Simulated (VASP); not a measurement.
# MnCoGe (P6_3/mmc) in VASP: notebook

The runs below take MnCoGe through single point, with LDA, PBEsol.

Program: VASP 6.6.1. These are calculated values, not measurements. Logs are shortened: lines on timing, memory, paths and dates and some standing lists are left out, and cuts for length are marked.

### 1 The cell of the first run

Symmetry: P6_3/mmc, No. 194, hexagonal system. Conventional cell: a = 3.978 Å, b = 3.978 Å, c = 4.945 Å, α = 90.00°, β = 90.00°, γ = 120.00°. Ge (site symmetry -6m2) has 5 Co at 2.30 to 2.47 Å and 6 Mn at 2.61 Å within 3.0 Å. Within 3.0 Å of Co (site symmetry -6m2) lie 5 Ge at 2.30 to 2.47 Å and 6 Mn at 2.61 Å. Within 3.3 Å of Mn (site symmetry -3m) lie 2 Mn at 2.47 Å and 6 Ge at 2.61 Å and 6 Co at 2.61 Å.

### 2 Single point, LDA, collinear spin, ferromagnetic start

Contents of INCAR:

```
SYSTEM = MnCoGe
PREC = Accurate ; ENCUT = 520
EDIFF = 1E-6 ; ISMEAR = -1
SIGMA = 0.05 ; LREAL = .FALSE.
LASPH = .TRUE. ; NELM = 150
ALGO = Fast ; ISIF = 2
LWAVE = .FALSE. ; LCHARG = .FALSE.
ISPIN = 2 ; MAGMOM = 0 0 2 2 4 4
LORBIT = 11 ; LMAXMIX = 4
NBANDS = 49
```

Contents of KPOINTS:

```
Automatic mesh
0
G
  8 8 5
  0 0 0
```

Contents of POSCAR:

```
MnCoGe
1.0
    3.9776528990      0.0000000000      0.0000000000
   -1.9888264495      3.4447484579      0.0000000000
    0.0000000000      0.0000000000      4.9448703766
Ge Co Mn
2 2 2
Direct
    0.3333333333      0.6666666667      0.2500000000
    0.6666666667      0.3333333333      0.7500000000
    0.6666666667      0.3333333333      0.2500000000
    0.3333333333      0.6666666667      0.7500000000
    0.0000000000      0.0000000000      0.5000000000
    0.0000000000      0.0000000000      0.0000000000
```

Potentials or basis: VASP PAW LDA potentials, release 64 (Ge_d, Co, Mn_pv).

The run is started by

```bash
$ cat potpaw_LDA.64/Ge_d/POTCAR potpaw_LDA.64/Co/POTCAR potpaw_LDA.64/Mn_pv/POTCAR > POTCAR
$ mpirun -np 1 vasp_std > vasp.out
```

OUTCAR:

```text
SYSTEM = MnCoGe
   PREC = Accurate
   ENCUT = 520
   EDIFF = 1E-6
   ISMEAR = -1
   LREAL = .FALSE.
   LASPH = .TRUE.
   NELM = 150
   ISIF = 2
   ISPIN = 2
   LORBIT = 11

 ion  position               nearest neighbor table
   1  0.333  0.667  0.250-   3 2.30   3 2.30   3 2.30   4 2.47   4 2.47   5 2.61   6 2.61   6 2.61
                             5 2.61   6 2.61   5 2.61
   2  0.667  0.333  0.750-   4 2.30   4 2.30   4 2.30   3 2.47   3 2.47   5 2.61   6 2.61   5 2.61
                             6 2.61   5 2.61   6 2.61
   3  0.667  0.333  0.250-   1 2.30   1 2.30   1 2.30   2 2.47   2 2.47   5 2.61   6 2.61   5 2.61
                             6 2.61   5 2.61   6 2.61
   4  0.333  0.667  0.750-   2 2.30   2 2.30   2 2.30   1 2.47   1 2.47   5 2.61   6 2.61   6 2.61
                             5 2.61   6 2.61   5 2.61
   5  0.000  0.000  0.500-   6 2.47   6 2.47   3 2.61   4 2.61   1 2.61   2 2.61   1 2.61   4 2.61
                             2 2.61   3 2.61   2 2.61   3 2.61   1 2.61   4 2.61
   6  0.000  0.000  0.000-   5 2.47   5 2.47   3 2.61   4 2.61   1 2.61   2 2.61   1 2.61   4 2.61
                             2 2.61   3 2.61   2 2.61   3 2.61   1 2.61   4 2.61

  LATTYP: Found a hexagonal cell.
 ALAT       =     3.9776528990
 C/A-ratio  =     1.2431628657

  Lattice vectors:

 A1 = (   3.9776528990,   0.0000000000,   0.0000000000)
 A2 = (  -1.9888264495,   3.4447484579,   0.0000000000)
 A3 = (   0.0000000000,   0.0000000000,   4.9448703766)

Analysis of symmetry for initial positions (statically):
=====================================================================
 Subroutine PRICEL returns:
 Original cell was already a primitive cell.

 Routine SETGRP: Setting up the symmetry group for a
 hexagonal supercell.

 Subroutine GETGRP returns: Found 24 space group operations
 (whereof 12 operations were pure point group operations)
 out of a pool of 24 trial point group operations.

The static configuration has the point symmetry D_3d.
 The point group associated with its full space group is D_6h.

Analysis of symmetry for dynamics (positions and initial velocities):
=====================================================================
 Subroutine PRICEL returns:
 Original cell was already a primitive cell.

 Routine SETGRP: Setting up the symmetry group for a
 hexagonal supercell.

 Subroutine GETGRP returns: Found 24 space group operations
 (whereof 12 operations were pure point group operations)
 out of a pool of 24 trial point group operations.

The dynamic configuration has the point symmetry D_3d.
 The point group associated with its full space group is D_6h.

Analysis of structural, dynamic, and magnetic symmetry:
=====================================================================
 Subroutine PRICEL returns:
 Original cell was already a primitive cell.

 Routine SETGRP: Setting up the symmetry group for a
 hexagonal supercell.

 Subroutine GETGRP returns: Found 24 space group operations
 (whereof 12 operations were pure point group operations)
 out of a pool of 24 trial point group operations.

The overall configuration has the point symmetry D_3d.
 The point group associated with its full space group is D_6h.

 Subroutine INISYM returns: Found 24 space group operations
 (whereof 12 operations are pure point group operations),
 and found     1 'primitive' translations

----------------------------------------------------------------------------------------

                                     Primitive cell

  volume of cell :      67.7547

  direct lattice vectors                    reciprocal lattice vectors
     3.977652899  0.000000000  0.000000000     0.251404541  0.145148479  0.000000000
    -1.988826450  3.444748458  0.000000000     0.000000000  0.290296958  0.000000000
     0.000000000  0.000000000  4.944870377     0.000000000  0.000000000  0.202229770

  length of vectors
     3.977652899  3.977652899  4.944870377     0.290296958  0.290296958  0.202229770

  position of ions in fractional coordinates (direct lattice)
     0.333333333  0.666666667  0.250000000
     0.666666667  0.333333333  0.750000000
     0.666666667  0.333333333  0.250000000
     0.333333333  0.666666667  0.750000000
     0.000000000  0.000000000  0.500000000
     0.000000000  0.000000000  0.000000000

  ion indices of the primitive-cell ions
   primitive index   ion index
                 1           1
                 2           2
                 3           3
                 4           4
                 5           5
                 6           6

----------------------------------------------------------------------------------------

 KPOINTS: Automatic mesh

Automatic generation of k-mesh.
 Grid dimensions read from file:
 generate k-points for:    8    8    5

 Generating k-lattice:

  Cartesian coordinates                     Fractional coordinates (reciprocal lattice)
     0.031425568  0.018143560  0.000000000     0.125000000  0.000000000  0.000000000
     0.000000000  0.036287120  0.000000000     0.000000000  0.125000000  0.000000000
     0.000000000  0.000000000  0.040445954     0.000000000  0.000000000  0.200000000

  Length of vectors
     0.036287120  0.036287120  0.040445954

  Shift w.r.t. Gamma in fractional coordinates (k-lattice)
     0.000000000  0.000000000  0.000000000

 Subroutine IBZKPT returns following result:
 ===========================================

 Found     30 irreducible k-points:

 Following reciprocal coordinates:
            Coordinates               Weight
  0.000000  0.000000  0.000000      1.000000
  0.125000  0.000000  0.000000      6.000000
  0.250000  0.000000  0.000000      6.000000
  0.375000  0.000000  0.000000      6.000000
  0.500000  0.000000  0.000000      3.000000
  0.125000  0.125000  0.000000      6.000000
[... 16 lines left out ...]
  0.250000  0.000000  0.400000     12.000000
  0.375000  0.000000  0.400000     12.000000
 [... further k-points ...]
   k-points           NKPTS =     30   k-points in BZ     NKDIM =     30   number of bands    NBANDS=     49
   number of dos      NEDOS =    301   number of ions     NIONS =      6
   total plane-waves  NPLWV =  36000
   dimension x,y,z NGX =    30 NGY =   30 NGZ =   40
   dimension x,y,z NGXF=    60 NGYF=   60 NGZF=   80
   ions per type =               2   2   2
   NGX,Y,Z   is equivalent  to a cutoff of  12.54, 12.54, 13.45 a.u.
   NGXF,Y,Z  is equivalent  to a cutoff of  25.08, 25.08, 26.90 a.u.
 SYSTEM =  MnCoGe
   PREC   = accura    normal or accurate (medium, high low for compatibility)
   ISTART =      0    job   : 0-new  1-cont  2-samecut
   ICHARG =      2    charge: 1-file 2-atom 10-const
   ISPIN  =      2    spin polarized calculation?
   LNONCOLLINEAR =      F non collinear calculations
   LSORBIT =      F    spin-orbit coupling
   LASPH  =      T    aspherical Exc in radial PAW
   ENCUT  =  520.0 eV  38.22 Ry    6.18 a.u.   7.40  7.40  9.19*2*pi/ulx,y,z
   NELM   =    150;   NELMIN=  2; NELMDL= -5     # of ELM steps
   EDIFF  = 0.1E-05   stopping-criterion for ELM
   LREAL  =      F    real-space projection
   EDIFFG = 0.1E-04   stopping-criterion for IOM
   NSW    =      0    number of steps for IOM
   IBRION =     -1    ionic relax: 0-MD 1-quasi-New 2-CG
   NFREE  =      0    steps in history (QN), initial steepest desc. (CG)
   ISIF   =      2    stress and relaxation
   ISYM   =      2    0-nonsym 1-usesym 2-fastsym
   POTIM  = 0.5000    time-step for ionic-motion
   TEBEG  =    0.0;   TEEND  =   0.0 temperature during run
   PSTRESS=    0.0 pullay stress
   NELECT =      72.0000    total number of electrons
   NUPDOWN=      -1.0000    fix difference up-down
   EMIN   =  10.00;   EMAX   =-10.00  energy-range for DOS
   EFERMI =   0.00;   METHOD = LEGACY
   ISMEAR =    -1;   SIGMA  =   0.05  broadening in eV -4-tet -1-fermi 0-gaus
   EFERMI_NEDOS =   21; number of points for ismear=-14 and -15
   IALGO  =     68    algorithm
   IMIX   =      4    mixing-type and parameters
     AMIX     =   0.40;   BMIX     =  1.00
     AMIX_MAG =   1.60;   BMIX_MAG =  1.00
  volume/ion in A,a.u.               =      11.29        76.21
  Fermi-wavevector in a.u.,A,eV,Ry     =   1.670600  3.156977 37.972574  2.790905
  Thomas-Fermi vector in A             =   2.756070
   LORBIT       =     11    0 simple, 1 ext, 2 COOP (PROOUT), +10 PAW based schemes
   GGA     = CA    functional components
   LHFCALC =     F    Hartree Fock is set to
   AEXX    =    0.0000 exact exchange contribution
   IVDW    =     0    specifies the selected vdW correction
   LEPSILON=     F    determine dielectric tensor
   LRPA    =     F    only Hartree local field effects (RPA)
 spin polarized calculation
 RMM-DIIS sequential band-by-band and
  energy-cutoff  :      520.00
  volume of cell :       67.75
 maximum number of plane-waves:      1849
 NGX is ok and might be reduce to    30
   NGX = 15   NGY = 15   NGZ = 19

 number of electron      72.0000000 magnetization      12.0000000

 number of electron      71.9999992 magnetization       5.1081025

 Free energy of the ion-electron system (eV)
  ---------------------------------------------------
  ext. energy  EPLUGINS =         0.00000000
  ---------------------------------------------------
  free energy    TOTEN  =       -48.09207316 eV

  energy without entropy =      -48.05349003  energy(sigma->0) =      -48.07278159

 E-fermi :  10.8547     XC(G=0): -13.9828

 val. band max:       10.8318261858   @ k =   0.0000   0.0000   0.2000
 cond. band min:      10.8758298812   @ k =   0.3750   0.1250   0.2000
 fundamental gap:      0.0440036953
 Fermi energy:        10.8546963553

 spin component 1

 k-point     1 :       0.0000    0.0000    0.0000
  band No.  band energies     occupation
      1     -37.7824      1.00000
      2     -37.7824      1.00000
      3     -37.7636      1.00000
      4     -37.7362      1.00000
      5     -37.7362      1.00000
      6     -37.3481      1.00000
[... 40 lines left out ...]
     47      15.6986      0.00000
     48      16.5264      0.00000
[... 1171 lines left out ...]
     47      18.6320      0.00000
     48      19.9669      0.00000

 [... further k-points ...]

 spin component 2

 k-point     1 :       0.0000    0.0000    0.0000
  band No.  band energies     occupation
      1     -35.8612      1.00000
      2     -35.5673      1.00000
      3     -35.5673      1.00000
      4     -35.5160      1.00000
      5     -35.5160      1.00000
      6     -35.4148      1.00000
[... 40 lines left out ...]
     47      15.8247      0.00000
     48      17.0513      0.00000
[... 1171 lines left out ...]
     47      19.0186      0.00000
     48      20.2094      0.00000

 [... further k-points ...]

 [bands above 48 left out]

------------------------ aborting loop because EDIFF is reached ----------------------------------------

  FORCE on cell =-STRESS in cart. coord.  units (eV):
  Direction    XX          YY          ZZ          XY          YZ          ZX
  --------------------------------------------------------------------------------------
  -------------------------------------------------------------------------------------
  Total        0.0707315      0.0707315     -0.0803726      0.0000000     -0.0000000      0.0000000
  in kB        1.6725703      1.6725703     -1.9005489      0.0000000     -0.0000000      0.0000000
  external PRESSURE =       0.4815306 kB  Pullay stress =       0.0000000 kB

 VOLUME and BASIS-vectors are now :
 -----------------------------------------------------------------------------
  energy-cutoff  :      520.00
  volume of cell :       67.75
      direct lattice vectors                 reciprocal lattice vectors
     3.977652899  0.000000000  0.000000000     0.251404541  0.145148479  0.000000000
    -1.988826450  3.444748458  0.000000000     0.000000000  0.290296958  0.000000000
     0.000000000  0.000000000  4.944870377     0.000000000  0.000000000  0.202229770

 POSITION                                       TOTAL-FORCE (eV/Angst)
 -----------------------------------------------------------------------------------
     -0.00000      2.29650      1.23622        -0.000000      0.000000      0.000000
      1.98883      1.14825      3.70865         0.000000     -0.000000      0.000000
      1.98883      1.14825      1.23622        -0.000000      0.000000      0.000000
     -0.00000      2.29650      3.70865         0.000000     -0.000000      0.000000
      0.00000      0.00000      2.47244         0.000000      0.000000      0.000000
      0.00000      0.00000      0.00000         0.000000      0.000000      0.000000
 -----------------------------------------------------------------------------------
    total drift:                                0.000000     -0.000000      0.000000

  FREE ENERGIE OF THE ION-ELECTRON SYSTEM (eV)
  ---------------------------------------------------
  free  energy   TOTEN  =       -48.0920731566 eV

  energy  without entropy=      -48.0534900277  energy(sigma->0) =      -48.07278159

 total charge

# of ion       s       p       d       tot
------------------------------------------
    1        1.102   1.399  10.147  12.648
    2        1.102   1.399  10.147  12.648
    3        0.471   0.574   7.566   8.611
    4        0.471   0.574   7.566   8.611
    5        0.318   6.331   5.204  11.853
    6        0.318   6.331   5.204  11.853
--------------------------------------------------
tot          3.783  16.606  45.834  66.223

 magnetization (x)

# of ion       s       p       d       tot
------------------------------------------
    1       -0.005  -0.061   0.016  -0.050
    2       -0.005  -0.061   0.016  -0.050
    3       -0.010  -0.005   0.393   0.378
    4       -0.010  -0.005   0.393   0.378
    5        0.008   0.018   2.135   2.162
    6        0.008   0.018   2.135   2.162
--------------------------------------------------
tot         -0.015  -0.096   5.090   4.979
```

It took 3.2 min on 1 thread of AMD EPYC 7R13 (Zen 3), shared host; peak memory 0.24 GiB.

What came out:

| Property | Result |
| --- | --- |
| Free energy | -48.0921 eV |
| Pressure | 0.0 GPa |
| Net moment | 5.11 μB per cell |
| Site moments | Ge -0.05; Co +0.38; Mn +2.16 μB |
| Valence electrons inside the program's atomic spheres | Ge 12.65; Co 8.61; Mn 11.85 |

Stress tensor (GPa, compression positive):
```
 0.17  0.00  0.00
 0.00  0.17  0.00
 0.00  0.00 -0.19
```

Levels at points of the mesh, in eV from the Fermi level:
Spin up:
```tsv
k point	band 35	band 36	band 37	band 38	band 39	band 40	band 41	band 42
(0.00, 0.00, 0.00)	-0.82	-0.51	0.13	0.13	1.39	2.58	3.14	3.46
(0.50, 0.00, 0.00)	-0.98	-0.91	-0.80	-0.69	-0.50	0.09	0.38	1.48
```
Spin down:
```csv
k point,band 29,band 30,band 31,band 32,band 33,band 34,band 35,band 36,band 37,band 38
"(0.00, 0.00, 0.00)",-1.19,-1.19,-0.61,-0.15,0.36,0.36,1.06,1.06,1.61,1.61
"(0.50, 0.00, 0.00)",-1.47,-1.44,-1.38,-0.86,-0.72,-0.63,-0.24,0.41,0.70,0.79
```

[end of part 1 of 3]
